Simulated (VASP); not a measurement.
# How precision settings and SCF solver change a VASP run on MnSb, part 2 of 4

A convergence test on MnSb: the precision settings and SCF solver. The atoms are off their equilibrium sites, so that forces can be compared too. The series runs use LDA. The atoms of the start are displaced at random from the sites of a P6_3/mmc cell.

VASP 6.6.1; LDA, spin-polarised from a ferromagnetic start; plane waves and PAW (Mn_pv, Sb).

Still holding for the runs below: The magnetic state follows from one typed start and may not be the lowest. The k-mesh is coarse for a metal.

So far. Step 4 (Precision settings: PREC = Normal): Against the first of the series the energy moves by +0.94 meV an atom and the pressure by -0.02 GPa, after 15 cycles in 47 s. Step 5 (Precision settings: PREC = Single): Against the first of the series the energy moves by +0.58 meV an atom and the pressure by +0.01 GPa, after 15 cycles in 91 s.

### Step 6. Precision settings: PREC = Accurate

INCAR reads:

```
SYSTEM = MnSb
PREC = Accurate
ENCUT = 400
EDIFF = 1E-06
NELM = 100
ISMEAR = -1
SIGMA = 0.05
LREAL = .FALSE.
ALGO = Normal
GGA = CA
NBANDS = 31
ISPIN = 2
MAGMOM = 4 4 0 0
LASPH = .TRUE.
LMAXMIX = 4
LORBIT = 11
LWAVE = .FALSE.
LCHARG = .FALSE.
KPAR = 4
ISIF = 2
```

POSCAR reads:

```
MnSb
1.0
    4.1400000000      0.0000000000      0.0000000000
   -2.0700000000      3.5853451717      0.0000000000
    0.0000000000      0.0000000000      5.7900000000
Mn Sb
2 2
Direct
    0.0000090000      0.0007380000     -0.0065690000
    0.0046860000     -0.0053670000      0.5070220000
    0.3407950000      0.6734470000      0.2569570000
    0.6699990000      0.3470680000      0.7494560000
```

KPOINTS reads:

```
Automatic mesh
0
Gamma
6 6 4
0 0 0
```

PAW data sets: Mn_pv and Sb (PBE family, release 64).

Launch:

```
mpirun -np 4 vasp_std
```

Log:

```text
[... set-up lines as in an earlier step ...]
 entering main loop
       N       E                     dE             d eps       ncg     rms          rms(c)
DAV:   1     0.275246784509E+03    0.27525E+03   -0.16446E+04 10560   0.972E+02
DAV:   2    -0.170278454106E+02   -0.29227E+03   -0.27904E+03 10132   0.300E+02
DAV:   3    -0.308569373522E+02   -0.13829E+02   -0.13595E+02 11044   0.755E+01
DAV:   4    -0.310755081855E+02   -0.21857E+00   -0.21842E+00 10239   0.966E+00
[...]
DAV:  13    -0.287841507364E+02   -0.10074E-03   -0.78242E-04 10848   0.227E-01    0.834E-02
DAV:  14    -0.287841738683E+02   -0.23132E-04   -0.76039E-05 10764   0.704E-02    0.302E-02
DAV:  15    -0.287841737856E+02    0.82657E-07   -0.87185E-06 10256   0.296E-02
   1 F= -.28784174E+02 E0= -.28773589E+02  d E =-.211693E-01  mag=     6.3687
```

It took 88 s on 4 MPI ranks of AMD EPYC 7R43, shared host; peak memory 1.1 GiB; 5.8 min of CPU time.

OUTCAR, selected parts (step 6):

```text
  Total       -5.8144429     -5.5460208     -6.3467479      0.0897619     -0.0083539     -0.0008495
  in kB     -108.3948922   -103.3908721   -118.3183093      1.6733730     -0.1557356     -0.0158376
  external PRESSURE =    -110.0346912 kB  Pullay stress =       0.0000000 kB

 POSITION                                       TOTAL-FORCE (eV/Angst)
 -----------------------------------------------------------------------------------
     -0.00149      0.00265      5.75197         0.009074      0.153158      0.278385
     -2.03949      3.56610      2.93566        -0.125975      0.262565     -0.185042
      0.01686      2.41454      1.48778        -0.017005     -0.114934     -0.142845
      2.05537      1.24436      4.33935         0.133905     -0.300788      0.049502
 -----------------------------------------------------------------------------------
    total drift:                               -0.000049      0.000170      0.000708

  FREE ENERGIE OF THE ION-ELECTRON SYSTEM (eV)
  ---------------------------------------------------
  free  energy   TOTEN  =       -28.7841737856 eV

  energy  without entropy=      -28.7630044961  energy(sigma->0) =      -28.77358914

[... 3 parts as in an earlier step ...]

[... 1 further part left out ...]
[key lines of the parts left out:]
E-fermi :   7.3034
```

Against the first of the series the energy moves by +0.95 meV an atom and the pressure by -0.03 GPa, after 15 cycles in 88 s.

### Step 7. Precision settings: LREAL = Auto

Edit INCAR of step 6 so:

```diff
@@ -7,3 +7,3 @@
 SIGMA = 0.05
-LREAL = .FALSE.
+LREAL = Auto
 ALGO = Normal
```

POSCAR is that of step 6.

KPOINTS is that of step 6.

Launch:

```
mpirun -np 4 vasp_std
```

Log:

```text
[banner, memory and clock lines left out]
running    4 mpi-ranks, on    1 nodes
[...]
|                                                                             |
|               ----> ADVICE to this user running VASP <----                  |
|                                                                             |
|     You have a (more or less) 'small supercell' and for smaller cells       |
|     it is recommended to use the reciprocal-space projection scheme!        |
|     The real-space optimization is not efficient for small cells and it     |
|     is also less accurate ...                                               |
|     Therefore, set LREAL=.FALSE. in the INCAR file.                         |
|                                                                             |

 [... a notice as in an earlier step ...]

 LDA part: xc-table for (Slater(with rela. corr.)+CA(PZ))
 , standard interpolation
 POSCAR, INCAR and KPOINTS ok, starting setup
[...]
entering main loop
       N       E                     dE             d eps       ncg     rms          rms(c)
DAV:   1     0.275246175865E+03    0.27525E+03   -0.16446E+04 10560   0.972E+02
DAV:   2    -0.170291862722E+02   -0.29228E+03   -0.27904E+03 10132   0.300E+02
DAV:   3    -0.308580003104E+02   -0.13829E+02   -0.13595E+02 11044   0.755E+01
DAV:   4    -0.310765755934E+02   -0.21858E+00   -0.21842E+00 10239   0.966E+00
[...]
DAV:  13    -0.287852845949E+02   -0.10083E-03   -0.78228E-04 10848   0.227E-01    0.834E-02
DAV:  14    -0.287853077279E+02   -0.23133E-04   -0.75995E-05 10764   0.704E-02    0.303E-02
DAV:  15    -0.287853076446E+02    0.83374E-07   -0.87107E-06 10248   0.296E-02
   1 F= -.28785308E+02 E0= -.28774725E+02  d E =-.211660E-01  mag=     6.3690
```

The job ended after 2.3 min (4 MPI ranks; peak memory 1 GiB).

Parts of OUTCAR (step 7):

```text
  Total       -5.8175209     -5.5492803     -6.3455111      0.0872264     -0.0044929     -0.0024364
  in kB     -108.4522728   -103.4516369   -118.2952523      1.6261045     -0.0837574     -0.0454208
  external PRESSURE =    -110.0663874 kB  Pullay stress =       0.0000000 kB

 POSITION                                       TOTAL-FORCE (eV/Angst)
 -----------------------------------------------------------------------------------
     -0.00149      0.00265      5.75197         0.009309      0.152312      0.280375
     -2.03949      3.56610      2.93566        -0.126085      0.262398     -0.185365
      0.01686      2.41454      1.48778        -0.017672     -0.114274     -0.146021
      2.05537      1.24436      4.33935         0.134448     -0.300436      0.051011
 -----------------------------------------------------------------------------------
    total drift:                               -0.000126      0.001949     -0.004147

  FREE ENERGIE OF THE ION-ELECTRON SYSTEM (eV)
  ---------------------------------------------------
  free  energy   TOTEN  =       -28.7853076446 eV

  energy  without entropy=      -28.7641416086  energy(sigma->0) =      -28.77472463

[... 3 parts as in an earlier step ...]

[... 1 further part left out ...]
[key lines of the parts left out:]
E-fermi :   7.3034
```

Against PREC = Accurate, on which this run builds, the energy moves by -0.28 meV an atom while the pressure stays within 0.01 GPa, after 15 cycles in 2.3 min.

### Step 8. Precision settings: ADDGRID on

Edit INCAR of step 7 so:

```diff
@@ -7,3 +7,3 @@
 SIGMA = 0.05
-LREAL = Auto
+LREAL = .FALSE.
 ALGO = Normal
@@ -20 +20,2 @@
 ISIF = 2
+ADDGRID = .TRUE.
```

POSCAR is that of step 7.

KPOINTS is that of step 7.

Launch:

```
mpirun -np 4 vasp_std
```

Log:

```text
[... set-up lines as in an earlier step ...]
 entering main loop
       N       E                     dE             d eps       ncg     rms          rms(c)
DAV:   1     0.275246738654E+03    0.27525E+03   -0.16446E+04 10560   0.972E+02
DAV:   2    -0.170278854203E+02   -0.29227E+03   -0.27904E+03 10132   0.300E+02
DAV:   3    -0.308569763134E+02   -0.13829E+02   -0.13595E+02 11044   0.755E+01
DAV:   4    -0.310755471077E+02   -0.21857E+00   -0.21842E+00 10239   0.966E+00
[...]
DAV:  13    -0.287841942935E+02   -0.10074E-03   -0.78240E-04 10848   0.227E-01    0.834E-02
DAV:  14    -0.287842174248E+02   -0.23131E-04   -0.76037E-05 10764   0.704E-02    0.303E-02
DAV:  15    -0.287842173431E+02    0.81703E-07   -0.87183E-06 10256   0.296E-02
   1 F= -.28784217E+02 E0= -.28773633E+02  d E =-.211692E-01  mag=     6.3687
```

Elapsed: 1.7 min, on 4 MPI ranks; peak memory 1.4 GiB; 6.8 min of CPU time.

Parts of OUTCAR (step 8):

```text
  Total       -5.8139067     -5.5454347     -6.3486805      0.0899407     -0.0084245     -0.0007517
  in kB     -108.3848958   -103.3799460   -118.3543371      1.6767068     -0.1570520     -0.0140127
  external PRESSURE =    -110.0397263 kB  Pullay stress =       0.0000000 kB

 POSITION                                       TOTAL-FORCE (eV/Angst)
 -----------------------------------------------------------------------------------
     -0.00149      0.00265      5.75197         0.009122      0.153060      0.278703
     -2.03949      3.56610      2.93566        -0.125969      0.262625     -0.185709
      0.01686      2.41454      1.48778        -0.017033     -0.114905     -0.142667
      2.05537      1.24436      4.33935         0.133880     -0.300780      0.049672
 -----------------------------------------------------------------------------------
    total drift:                               -0.000014      0.000138      0.000053

  FREE ENERGIE OF THE ION-ELECTRON SYSTEM (eV)
  ---------------------------------------------------
  free  energy   TOTEN  =       -28.7842173431 eV

  energy  without entropy=      -28.7630481739  energy(sigma->0) =      -28.77363276

[... 3 parts as in an earlier step ...]

[... 1 further part left out ...]
[key lines of the parts left out:]
E-fermi :   7.3034
```

Against PREC = Accurate, on which this run builds, the energy moves by -0.01 meV an atom while the pressure stays within 0.01 GPa, after 15 cycles in 1.7 min.

### Step 9. Precision settings: LASPH off

Edit INCAR of step 8 so:

```diff
@@ -13,3 +13,3 @@
 MAGMOM = 4 4 0 0
-LASPH = .TRUE.
+LASPH = .FALSE.
 LMAXMIX = 4
@@ -20,2 +20 @@
 ISIF = 2
-ADDGRID = .TRUE.
```

POSCAR is that of step 8.

KPOINTS is that of step 8.

Launch:

```
mpirun -np 4 vasp_std
```

Log:

```text
[... set-up lines as in an earlier step ...]
 entering main loop
       N       E                     dE             d eps       ncg     rms          rms(c)
DAV:   1     0.275246784507E+03    0.27525E+03   -0.16446E+04 10560   0.972E+02
DAV:   2    -0.170278454107E+02   -0.29227E+03   -0.27904E+03 10132   0.300E+02
DAV:   3    -0.308569373526E+02   -0.13829E+02   -0.13595E+02 11044   0.755E+01
DAV:   4    -0.310755081845E+02   -0.21857E+00   -0.21842E+00 10239   0.966E+00
[...]
DAV:  13    -0.287841356215E+02   -0.10078E-03   -0.78258E-04 10848   0.227E-01    0.834E-02
DAV:  14    -0.287841587313E+02   -0.23110E-04   -0.76053E-05 10764   0.704E-02    0.302E-02
DAV:  15    -0.287841586482E+02    0.83085E-07   -0.87175E-06 10256   0.296E-02
   1 F= -.28784159E+02 E0= -.28773574E+02  d E =-.211683E-01  mag=     6.3688
```

Run time: 86 s. Hardware: 4 MPI ranks; peak memory 1.1 GiB; 5.6 min of CPU time.

OUTCAR, selected parts (step 9):

```text
  Total       -5.8143233     -5.5458904     -6.3467570      0.0897663     -0.0083550     -0.0008482
  in kB     -108.3926626   -103.3884403   -118.3184780      1.6734541     -0.1557569     -0.0158120
  external PRESSURE =    -110.0331936 kB  Pullay stress =       0.0000000 kB

 POSITION                                       TOTAL-FORCE (eV/Angst)
 -----------------------------------------------------------------------------------
     -0.00149      0.00265      5.75197         0.009074      0.153157      0.278362
     -2.03949      3.56610      2.93566        -0.125974      0.262563     -0.185020
      0.01686      2.41454      1.48778        -0.017005     -0.114932     -0.142846
      2.05537      1.24436      4.33935         0.133905     -0.300788      0.049504
 -----------------------------------------------------------------------------------
    total drift:                               -0.000049      0.000170      0.000708

  FREE ENERGIE OF THE ION-ELECTRON SYSTEM (eV)
  ---------------------------------------------------
  free  energy   TOTEN  =       -28.7841586482 eV

  energy  without entropy=      -28.7629903078  energy(sigma->0) =      -28.77357448

[... 3 parts as in an earlier step ...]

[... 1 further part left out ...]
[key lines of the parts left out:]
E-fermi :   7.3034
```

Against PREC = Accurate, on which this run builds, the energy stays within 0.01 meV an atom and the pressure within 0.01 GPa, after 15 cycles in 86 s.

### Step 10. The precision settings series as a table

This step: convergence of LDA results with the precision; plane waves and PAW (VASP 6.6.1).

Derived from the runs above.

Differences are taken from the run with PREC = Normal. Results of the series, by row:

```tsv
setting	status	energy less the reference (meV/atom)	pressure (GPa)	largest force difference (meV/Å)	moment (μB)	SCF cycles	wall time (s)
PREC = Low	converged	-0.9362	-10.98	87.18	6.369	15	51
PREC = Medium	converged	-0.2659	-10.97	24.16	6.369	15	46
PREC = Normal	converged	0	-10.99	0	6.369	15	47
PREC = Single	converged	-0.3556	-10.97	19.8	6.369	15	91
PREC = Accurate	converged	0.01059	-11	6.288	6.369	15	88
LREAL = Auto	converged	-0.2733	-11.01	5.92	6.369	15	140
ADDGRID = .TRUE.	converged	-3.18e-4	-11	5.97	6.369	15	103
LASPH = .FALSE.	converged	0.01425	-11	6.311	6.369	15	86
```

### Step 11. SCF solver: ALGO = Normal

This step: LDA, spin-polarised from a ferromagnetic start; plane waves and PAW (Mn_pv, Sb) (VASP 6.6.1).

All solvers should reach one answer; they differ in cycles and robustness.

Edit INCAR of step 9 so:

```diff
@@ -13,3 +13,3 @@
 MAGMOM = 4 4 0 0
-LASPH = .FALSE.
+LASPH = .TRUE.
 LMAXMIX = 4
```

POSCAR is that of step 9.

KPOINTS is that of step 9.

Launch:

```
mpirun -np 4 vasp_std
```

Log:

```text
[... set-up lines as in an earlier step ...]
 entering main loop
       N       E                     dE             d eps       ncg     rms          rms(c)
[... 15 cycles as in an earlier step ...]
   1 F= -.28784174E+02 E0= -.28773589E+02  d E =-.211693E-01  mag=     6.3687
```

Wall time 88 s (4 MPI ranks); peak memory 1.1 GiB; 5.8 min of CPU time.

OUTCAR, selected parts (step 11):

```text
   NELECT =      36.0000    total number of electrons

 E-fermi :   7.3034

 spin component 1
 k-point     1 :       0.0000    0.0000    0.0000
  band No.  band energies     occupation
    ...
     15       4.9830      1.00000
     16       4.9876      1.00000
     17       5.7378      1.00000
     18       5.7447      1.00000
     19       7.0540      0.99323
     20       7.7806      0.00007
     21       7.9149      0.00000
     22       9.6123      0.00000
     23       9.7065      0.00000
     24       9.8689      0.00000
    ...

 k-point     2 :       0.1667    0.0000    0.0000
  band No.  band energies     occupation
    ...
     17       5.6968      1.00000
     18       5.7398      1.00000
     19       6.2891      1.00000
     20       6.9651      0.99885
     21       7.1582      0.94802
     22       8.4749      0.00000
     23       9.7530      0.00000
     24       9.9959      0.00000
     25      11.5953      0.00000
     26      12.6664      0.00000
    ...

[... 14 parts as in an earlier step ...]

[... 13 further parts left out ...]
```

The series starts at -7.1934 eV an atom and -11.00 GPa, after 15 cycles in 88 s.

### Step 12. SCF solver: ALGO = Fast

Edit INCAR of step 11 so:

```diff
@@ -8,3 +8,3 @@
 LREAL = .FALSE.
-ALGO = Normal
+ALGO = Fast
 GGA = CA
```

POSCAR is that of step 11.

KPOINTS is that of step 11.

Launch:

```
mpirun -np 4 vasp_std
```

Log:

```text
[... set-up lines as in an earlier step ...]
 entering main loop
       N       E                     dE             d eps       ncg     rms          rms(c)
[... 5 cycles as in an earlier step ...]
RMM:   6    -0.329148460196E+02   -0.18340E+01   -0.25742E+01 10255   0.331E+01    0.216E+01
RMM:   7    -0.287896665363E+02    0.41252E+01   -0.67882E+00  9891   0.165E+01    0.520E+00
RMM:   8    -0.288347252649E+02   -0.45059E-01   -0.20410E-01 10054   0.272E+00    0.356E+00
RMM:   9    -0.288282214863E+02    0.65038E-02   -0.10051E-01 10308   0.204E+00    0.317E+00
[...]
RMM:  14    -0.287841722648E+02    0.10756E-04   -0.79855E-05 10910   0.627E-02    0.265E-02
RMM:  15    -0.287841733744E+02   -0.11095E-05   -0.19053E-05 11029   0.274E-02    0.914E-03
RMM:  16    -0.287841738466E+02   -0.47224E-06   -0.36556E-06  8923   0.115E-02
   1 F= -.28784174E+02 E0= -.28773580E+02  d E =-.211885E-01  mag=     6.3681
```

It took 98 s on 4 MPI ranks; peak memory 1.1 GiB; 6.4 min of CPU time.

OUTCAR, selected parts (step 12):

```text
  Total       -5.8141779     -5.5456339     -6.3411125      0.0897562     -0.0083570     -0.0009079
  in kB     -108.3899513   -103.3836585   -118.2132506      1.6732675     -0.1557950     -0.0169246
  external PRESSURE =    -109.9956202 kB  Pullay stress =       0.0000000 kB

 POSITION                                       TOTAL-FORCE (eV/Angst)
 -----------------------------------------------------------------------------------
     -0.00149      0.00265      5.75197         0.009069      0.153156      0.278452
     -2.03949      3.56610      2.93566        -0.125963      0.262541     -0.185093
      0.01686      2.41454      1.48778        -0.017010     -0.114918     -0.142689
      2.05537      1.24436      4.33935         0.133904     -0.300779      0.049330
 -----------------------------------------------------------------------------------
    total drift:                               -0.000053      0.000156      0.000773

  FREE ENERGIE OF THE ION-ELECTRON SYSTEM (eV)
  ---------------------------------------------------
  free  energy   TOTEN  =       -28.7841738466 eV

  energy  without entropy=      -28.7629853030  energy(sigma->0) =      -28.77357957

 magnetization (x)
# of ion       s       p       d       tot
------------------------------------------
    1        0.030   0.019   3.170   3.219
    2        0.029   0.020   3.095   3.144
    3        0.010  -0.115   0.005  -0.099
    4        0.009  -0.116   0.006  -0.101
--------------------------------------------------
tot          0.078  -0.192   6.277   6.163

[... 2 parts as in an earlier step ...]

[... 1 further part left out ...]
[key lines of the parts left out:]
E-fermi :   7.3037
```

Against the first of the series the energy stays within 0.01 meV an atom and the pressure within 0.01 GPa, after 16 cycles in 98 s.

### Step 13. SCF solver: ALGO = VeryFast

Edit INCAR of step 12 so:

```diff
@@ -8,3 +8,3 @@
 LREAL = .FALSE.
-ALGO = Fast
+ALGO = VeryFast
 GGA = CA
```

POSCAR is that of step 12.

KPOINTS is that of step 12.

Launch:

```
mpirun -np 4 vasp_std
```

Log:

```text
[... set-up lines as in an earlier step ...]
 entering main loop
       N       E                     dE             d eps       ncg     rms          rms(c)
RMM:   1     0.290323996537E+02    0.29032E+02   -0.15441E+04  4712   0.842E+02
RMM:   2    -0.614232113512E+02   -0.90456E+02   -0.34197E+03  4712   0.264E+02
RMM:   3    -0.216851522196E+02    0.39738E+02   -0.52699E+02  4712   0.140E+02
RMM:   4    -0.289491179844E+02   -0.72640E+01   -0.68525E+01  4712   0.567E+01
[...]
RMM:  20    -0.287841835083E+02   -0.48575E-04   -0.38043E-04 10593   0.138E-01    0.536E-02
RMM:  21    -0.287841733695E+02    0.10139E-04   -0.58708E-05 10690   0.537E-02    0.199E-02
RMM:  22    -0.287841737125E+02   -0.34295E-06   -0.89395E-06 10617   0.202E-02
   1 F= -.28784174E+02 E0= -.28773581E+02  d E =-.211858E-01  mag=     6.3677
```

It took 2.2 min on 4 MPI ranks; peak memory 1.1 GiB; 8.9 min of CPU time.

From OUTCAR (step 13):

```text
  Total       -5.8221392     -5.5534360     -6.3478973      0.0898222     -0.0083475     -0.0008756
  in kB     -108.5383681   -103.5291093   -118.3397352      1.6744977     -0.1556176     -0.0163230
  external PRESSURE =    -110.1357376 kB  Pullay stress =       0.0000000 kB

 POSITION                                       TOTAL-FORCE (eV/Angst)
 -----------------------------------------------------------------------------------
     -0.00149      0.00265      5.75197         0.009075      0.153124      0.278256
     -2.03949      3.56610      2.93566        -0.125944      0.262516     -0.185005
      0.01686      2.41454      1.48778        -0.017016     -0.114894     -0.142504
      2.05537      1.24436      4.33935         0.133886     -0.300747      0.049254
 -----------------------------------------------------------------------------------
    total drift:                               -0.000042      0.000123      0.000573

  FREE ENERGIE OF THE ION-ELECTRON SYSTEM (eV)
  ---------------------------------------------------
  free  energy   TOTEN  =       -28.7841737125 eV

  energy  without entropy=      -28.7629878708  energy(sigma->0) =      -28.77358079

[... 3 parts as in an earlier step ...]

[... 1 further part left out ...]
[key lines of the parts left out:]
E-fermi :   7.3036
```

Against the first of the series the energy stays within 0.01 meV an atom; the pressure moves by -0.01 GPa, after 22 cycles in 2.2 min.

(Part 2 of 4 ends here.)

[Lines on the potential files, build, host, timing and source positions are cut from VASP's logs without a mark.]

[Logs are printed without paths, hosts, clocks, repeated set-up lines and the standing remarks that a program may print on its own settings, such as how far it seeks lower states.]

[Hosts, paths, dates, database ids (printed as entryN), source tags and the programs' standing remarks are cut or masked in the printed files.]

[A measured line is paired with the nearest computed mode of its activity, which favours agreement.]

[In band tables of VASP the shares of atoms and orbitals are scaled to a sum of 1 inside the atoms' spheres.]
